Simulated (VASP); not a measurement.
# Si15TeC15 (a cell with a defect) in VASP: further runs

Runs on Si15TeC15 (a cell with a defect). Level: PBE. Tasks: electric field gradients.

All numbers are computed with VASP 6.6.1; they aren't measurements. Logs are shortened: lines on timing, memory, paths and dates and some standing lists are left out, and cuts for length are marked.

## Step 1: The cell of the first run

The cell holds a defect, 31 atoms: a = 7.586 Å, b = 7.586 Å, c = 7.586 Å, α = 109.47°, β = 109.47°, γ = 109.47°.

## Step 2: Electric field gradients, PBE, collinear spin

File INCAR:

```
PREC = Accurate
ENCUT = 520
EDIFF = 1E-8
ISMEAR = -1
SIGMA = 0.01
LREAL = F
LASPH = T
NELM = 200
ALGO = Normal
ISIF = 2
LWAVE = F
LCHARG = F
ISPIN = 2
MAGMOM = 0.03 0 0 0.03 0 0 0 0 0 0 0 0.01 0 0 0 0.03 0.03 0.01 0.03 0.02 0.08 0.09 0.02 0.01 0.03 0.01 0 0.02 0.02 0 0
LORBIT = 11
NUPDOWN = 1.0
GGA = PE
LEFG = T
NELECT = 125.0
NBANDS = 88
GGA_COMPAT = F
KPAR = 2
NCORE = 2
```

File KPOINTS:

```
Automatic mesh
0
Gamma
  2 2 2
  0.5 0.5 0.5
```

File POSCAR:

```
Si15TeC15
1.0
   -4.3797049987      4.3797049987     -4.3797049987
    4.3797049987      4.3797049987      4.3797049987
    4.3797049987     -4.3797049987     -4.3797049987
Si Te C
15 1 15
Direct
    0.0038809834      0.0018370258      0.7290387659
   -0.0089307924      0.2455266774      0.4968080738
   -0.0089392717      0.4961727240      0.2461657158
    0.0038403608      0.7283553085      0.0024484028
    0.2457708981     -0.0072729422      0.4967831806
    0.2457643682      0.4961471784     -0.0066470689
    0.2467162280      0.7455283933      0.7461621037
    0.4946510570     -0.0052663104      0.2478895237
    0.4946516111      0.2472439005     -0.0046315587
    0.4955866628      0.4965900470      0.7451723847
    0.4956011657      0.7445405085      0.4972427968
    0.7340169266      0.0113303492      0.0119829927
    0.7428710757      0.2444410119      0.7454782843
    0.7420495267      0.4935200624      0.4941589034
    0.7428738386      0.7448471930      0.2450968850
    0.1457854028      0.1552385623      0.1558404834
   -0.0068257371      0.2491332884      0.7455724000
   -0.0041520783      0.4956905557      0.4963259586
   -0.0068262368      0.7449446233      0.2497650212
    0.2496464136     -0.0058973879      0.7444521278
    0.2392844977      0.2395447969      0.5059742394
    0.2392802578      0.5053452948      0.2401829220
    0.2496348785      0.7438291589     -0.0052580817
    0.4932783337     -0.0055432332      0.4958172151
    0.5039857840      0.2405485999      0.2411906040
    0.4932807057      0.4951840504     -0.0048935770
    0.5020773413      0.7496443193      0.7502880062
    0.7405044003     -0.0061174249      0.2528125570
    0.7405105043      0.2521682107     -0.0054772704
    0.7458401200      0.4981082054      0.7463556729
    0.7458569777      0.7457282136      0.4987703143
```

Potentials or basis: VASP PAW PBE potentials, release 64 (Si, Te, C).

Launch:

```console
$ cat potpaw_PBE.64/Si/POTCAR potpaw_PBE.64/Te/POTCAR potpaw_PBE.64/C/POTCAR > POTCAR
$ mpirun -np 4 vasp_std > vasp.out
```

OUTCAR:

```text
PREC = Accurate
   ENCUT = 520
   EDIFF = 1E-8
   ISMEAR = -1
   LREAL = F
   LASPH = T
   NELM = 200
   ISIF = 2
   ISPIN = 2
   LORBIT = 11
   NUPDOWN = 1.0
   GGA = PE
   NELECT = 125.0

 ion  position               nearest neighbor table
   1  0.004  0.002  0.729-  20 1.85  17 1.87  31 1.89  16 2.71   5 2.94   2 2.95  15 3.00   9 3.04
                             6 3.07   7 3.10  13 3.12
   2  0.991  0.246  0.497-  17 1.87  21 1.88  18 1.89  28 1.89   1 2.95  12 3.01   8 3.07   6 3.08
                            13 3.08  14 3.08   7 3.10  15 3.10   3 3.10  10 3.13   5 3.14  16 3.15
   3  0.991  0.496  0.246-  19 1.87  22 1.88  18 1.89  29 1.89   4 2.95  12 3.01   9 3.07   5 3.08
                            15 3.08  14 3.08   7 3.10  13 3.10   2 3.10  11 3.13   6 3.14  16 3.15
   4  0.004  0.728  0.002-  23 1.85  19 1.87  30 1.89  16 2.71   6 2.94   3 2.95  13 3.00   8 3.04
                             5 3.07   7 3.10  15 3.12
   5  0.246  0.993  0.497-  20 1.87  21 1.87  24 1.88  19 1.89   1 2.94   4 3.07   7 3.08   3 3.08
                            13 3.08   8 3.08  11 3.08   9 3.09  15 3.11  10 3.12   2 3.14  16 3.20
   6  0.246  0.496  0.993-  23 1.87  22 1.87  26 1.88  17 1.89   4 2.94   1 3.07   7 3.08   2 3.08
                            15 3.08   9 3.08  10 3.08   8 3.09  13 3.11  11 3.12   3 3.14  16 3.20
   7  0.247  0.746  0.746-  20 1.88  23 1.88  18 1.90  27 1.92  12 3.02   6 3.08   5 3.08  11 3.08
                            10 3.08   1 3.10   4 3.10   3 3.10   2 3.10   9 3.11   8 3.11  14 3.13
   8  0.495  0.995  0.248-  28 1.86  25 1.86  24 1.88  23 1.89  12 2.95   4 3.04   2 3.07  13 3.08
                             5 3.08  15 3.09   6 3.09  14 3.09  11 3.09   7 3.11   9 3.13  16 3.23
   9  0.495  0.247  0.995-  29 1.86  25 1.86  26 1.88  20 1.89  12 2.95   1 3.04   3 3.07  15 3.08
                             6 3.08  13 3.09   5 3.09  14 3.09  10 3.09   7 3.11   8 3.13  16 3.23
  10  0.496  0.497  0.745-  27 1.89  30 1.89  26 1.91  21 1.91  11 3.07  14 3.08   7 3.08   6 3.08
                            13 3.09   9 3.09  15 3.10   5 3.12   2 3.13
  11  0.496  0.745  0.497-  27 1.89  31 1.89  24 1.91  22 1.91  10 3.07  14 3.08   7 3.08   5 3.08
                            15 3.09   8 3.09  13 3.10   6 3.12   3 3.13
  12  0.734  0.011  0.012-  28 1.86  29 1.86  27 1.92  16 2.61   8 2.95   9 2.95   2 3.01   3 3.01
                             7 3.02  15 3.10  13 3.10
  13  0.743  0.244  0.745-  29 1.88  17 1.89  24 1.89  30 1.91   4 3.00   2 3.08   5 3.08   8 3.08
                             9 3.09  10 3.09  11 3.10  14 3.10  12 3.10   3 3.10   6 3.11   1 3.12
  14  0.742  0.494  0.494-  25 1.88  31 1.89  30 1.89  18 1.91   3 3.08   2 3.08  11 3.08  10 3.08
                             8 3.09   9 3.09  15 3.10  13 3.10   7 3.13
  15  0.743  0.745  0.245-  28 1.88  19 1.89  26 1.89  31 1.91   1 3.00   3 3.08   6 3.08   9 3.08
                             8 3.09  11 3.09  10 3.10  14 3.10  12 3.10   2 3.10   5 3.11   4 3.12
  16  0.146  0.155  0.156-  22 2.30  21 2.30  25 2.37  12 2.61   1 2.71   4 2.71   3 3.15   2 3.15
                             6 3.20   5 3.20   9 3.23   8 3.23
  17  0.993  0.249  0.746-   1 1.87   2 1.87  13 1.89   6 1.89
  18  0.996  0.496  0.496-   3 1.89   2 1.89   7 1.90  14 1.91
  19  0.993  0.745  0.250-   4 1.87   3 1.87  15 1.89   5 1.89
[... 926 lines left out ...]
      2.18390      4.34824     -2.18503         0.050693      0.007187     -0.040854
 -----------------------------------------------------------------------------------
    total drift:                                0.000220      0.000122     -0.000160

  FREE ENERGIE OF THE ION-ELECTRON SYSTEM (eV)
  ---------------------------------------------------
  free  energy   TOTEN  =      -231.4601801070 eV

  energy  without entropy=     -231.4566610412  energy(sigma->0) =     -231.45842057

 Electric field gradients (V/A^2)
---------------------------------------------------------------------
 ion       V_xx      V_yy      V_zz      V_xy      V_xz      V_yz
---------------------------------------------------------------------
   1      -3.274     6.066    -2.792   -20.950   -29.975    26.101
   2      -1.142     2.076    -0.935    -0.304    -3.056     0.757
   3      -1.142    -0.934     2.076     3.062     0.343     0.746
   4      -3.269    -2.809     6.078    30.056    21.108    26.216
   5      -1.109     3.754    -2.644     0.927    -4.684    -0.443
   6      -1.102    -2.652     3.754     4.673    -0.902    -0.387
[... 23 lines left out ...]
  30       0.473     0.704    -1.178     8.078    -2.231    -2.654
  31       0.476    -1.181     0.705     2.231    -8.080    -2.659
---------------------------------------------------------------------

 Electric field gradients after diagonalization (V/A^2)
 (convention: |V_zz| > |V_xx| > |V_yy|)
----------------------------------------------------------------------
 ion       V_xx      V_yy      V_zz     asymmetry (V_yy - V_xx)/ V_zz
----------------------------------------------------------------------
   1     -33.586   -17.853    51.439       0.306
   2       2.811     1.300    -4.111       0.368
   3       2.832     1.282    -4.114       0.377
   4     -33.666   -18.008    51.674       0.303
   5       4.403     2.227    -6.630       0.328
   6       4.352     2.270    -6.622       0.314
[... 23 lines left out ...]
  30      -7.503    -2.257     9.760       0.537
  31      -7.504    -2.261     9.765       0.537
----------------------------------------------------------------------

           NMR quadrupolar parameters

 Cq : quadrupolar parameter    Cq=e*Q*V_zz/h
 eta: asymmetry parameters     (V_yy - V_xx)/ V_zz
 Q  : nuclear electric quadrupole moment in mb (millibarn)
----------------------------------------------------------------------
 ion       Cq(MHz)       eta       Q (mb)
----------------------------------------------------------------------
   1       0.124       0.306       1.000
   2      -0.010       0.368       1.000
   3      -0.010       0.377       1.000
   4       0.125       0.303       1.000
   5      -0.016       0.328       1.000
   6      -0.016       0.314       1.000
[... 23 lines left out ...]
  30       0.024       0.537       1.000
  31       0.024       0.537       1.000
----------------------------------------------------------------------

 total charge

# of ion       s       p       d       tot
------------------------------------------
    1        0.729   0.932   0.000   1.662
    2        0.708   0.970   0.000   1.678
    3        0.708   0.970   0.000   1.678
    4        0.729   0.932   0.000   1.662
    5        0.708   0.976   0.000   1.684
    6        0.708   0.976   0.000   1.684
[... 23 lines left out ...]
   30        0.838   1.672   0.000   2.510
   31        0.838   1.672   0.000   2.510
--------------------------------------------------
tot         24.630  41.325   0.199  66.155

 magnetization (x)

# of ion       s       p       d       tot
------------------------------------------
    1        0.006   0.043   0.000   0.049
    2        0.001   0.004   0.000   0.005
    3        0.001   0.004   0.000   0.005
    4        0.006   0.044   0.000   0.050
    5        0.001   0.003   0.000   0.003
    6        0.001   0.003   0.000   0.003
[... 23 lines left out ...]
   30        0.000   0.003   0.000   0.004
   31        0.000   0.003   0.000   0.004
--------------------------------------------------
tot          0.041   0.447   0.039   0.527
```

OSZICAR:

```text
N       E                     dE             d eps       ncg     rms          rms(c)
DAV:   1     0.373415925657E+03    0.37342E+03   -0.56247E+04  1408   0.128E+03
DAV:   2    -0.218721676901E+03   -0.59214E+03   -0.56154E+03  1744   0.227E+02
DAV:   3    -0.259130857954E+03   -0.40409E+02   -0.39943E+02  1736   0.562E+01
[... 11 lines left out ...]
DAV:  15    -0.231460178209E+03   -0.27271E-05   -0.61566E-06  1680   0.824E-03    0.802E-03
DAV:  16    -0.231460179361E+03   -0.11526E-05   -0.10102E-06  1712   0.320E-03    0.420E-03
DAV:  17    -0.231460179966E+03   -0.60462E-06   -0.19494E-07  1656   0.132E-03    0.176E-03
DAV:  18    -0.231460180023E+03   -0.57344E-07   -0.27361E-08  1248   0.598E-04    0.959E-04
DAV:  19    -0.231460180098E+03   -0.75053E-07   -0.21201E-08  1040   0.484E-04    0.275E-04
DAV:  20    -0.231460180107E+03   -0.85984E-08   -0.34419E-09   896   0.206E-04
   1 F= -.23146018E+03 E0= -.23145842E+03  d E =-.351907E-02  mag=     1.0000
```

It took 2 min on 4 MPI ranks of Intel Xeon Platinum 8259CL at 2.50GHz (Skylake/Cascade Lake), shared host; peak memory 0.41 GiB.

Results:

```
Free energy                                           : -231.4602 eV
Largest force                                         : 0.595 eV/Å
Net moment                                            : 1.00 μB per cell
Site moments                                          : Si +0.05, +0.01, +0.00, -0.00 (each value once); Te +0.06; C +0.03, +0.01, +0.02, +0.07, +0.00 (each value once) μB
Largest electric field gradient by atom               : Si +51.4, -4.1, +51.7, -6.6, +8.5, -8.3, +8.0, +40.0, +9.9, -7.0, +9.8 (each value once); Te +199.9; C +3.2, +3.7, +2.0, +28.9, +29.0, +4.1, +25.0, +11.2, +3.0, +9.8 (each value once) V/Å²
Valence electrons inside the program's atomic spheres : Si 1.66, 1.68, 1.65, 1.69 (each value once); Te 3.35; C 2.54, 2.52, 2.55, 2.47, 2.53, 2.48, 2.50, 2.56, 2.51 (each value once)
```

Forces in eV/Å, atoms in the order of the input:
```
Si   0.128 -0.020  0.100
Si   0.184  0.037 -0.014
Si   0.184  0.013 -0.037
Si   0.127 -0.102  0.019
Si  -0.103 -0.001 -0.042
Si  -0.105  0.040  0.001
Si  -0.048 -0.082  0.083
Si   0.026 -0.264 -0.053
Si   0.026  0.052  0.264
Si   0.007 -0.053 -0.043
Si   0.008  0.044  0.052
Si  -0.177 -0.341  0.339
Si  -0.092  0.004  0.089
Si   0.036  0.105 -0.105
Si  -0.091 -0.089 -0.003
Te  -0.353  0.339 -0.338
C    0.019 -0.036  0.032
C   -0.070 -0.032  0.032
C    0.018 -0.031  0.037
C    0.004 -0.049 -0.120
C    0.080  0.122  0.152
C    0.079 -0.152 -0.121
C    0.007  0.120  0.050
C   -0.015  0.075  0.004
C    0.160 -0.093  0.092
C   -0.015 -0.003 -0.075
C    0.050  0.085 -0.085
C   -0.089  0.193 -0.068
C   -0.088  0.069 -0.194
C    0.051  0.041 -0.008
C    0.051  0.007 -0.041
```

Electric field gradients, principal values (V/Å²):
| atom | least | middle | greatest (by size) |
| --- | --- | --- | --- |
| 1 Si | -17.853 | -33.586 | 51.439 |
| 2 Si | 1.300 | 2.811 | -4.111 |
| 3 Si | 1.282 | 2.832 | -4.114 |
| 4 Si | -18.008 | -33.666 | 51.674 |
| 5 Si | 2.227 | 4.403 | -6.630 |
| 6 Si | 2.270 | 4.352 | -6.622 |
| 7 Si | -3.857 | -4.659 | 8.516 |
| 8 Si | 0.904 | 7.400 | -8.304 |
| 9 Si | 0.926 | 7.366 | -8.292 |
| 10 Si | -2.686 | -5.305 | 7.991 |
| 11 Si | -2.718 | -5.295 | 8.013 |
| 12 Si | -6.447 | -33.600 | 40.048 |
| 13 Si | -3.875 | -5.995 | 9.870 |
| 14 Si | 0.345 | 6.628 | -6.974 |
| 15 Si | -3.842 | -6.005 | 9.848 |
| 16 Te | -53.994 | -145.860 | 199.854 |
| 17 C | -0.798 | -2.432 | 3.229 |
| 18 C | -1.272 | -2.399 | 3.671 |
| 19 C | -0.789 | -2.446 | 3.235 |
| 20 C | -0.549 | -1.487 | 2.037 |
| 21 C | -13.573 | -15.352 | 28.925 |
| 22 C | -13.597 | -15.394 | 28.992 |
| 23 C | -0.527 | -1.515 | 2.041 |
| 24 C | -0.213 | -3.892 | 4.105 |
| 25 C | -12.385 | -12.649 | 25.034 |
| 26 C | -0.232 | -3.866 | 4.098 |
| 27 C | -2.946 | -8.282 | 11.228 |
| 28 C | -0.312 | -2.711 | 3.023 |
| 29 C | -0.327 | -2.708 | 3.035 |
| 30 C | -2.257 | -7.503 | 9.760 |
| 31 C | -2.261 | -7.504 | 9.765 |

Caveat: the k points lie up to 0.51 Å⁻¹ apart; the cell carries a net charge on a neutralising background, which shifts energy and pressure; without QUAD_EFG the Cq values of the log hold for a quadrupole moment of 1 mb, not for the nuclei; the total moment is fixed, so each spin has its own Fermi level and the state may be an excited one.

(Part 1 of 2 ends here.)
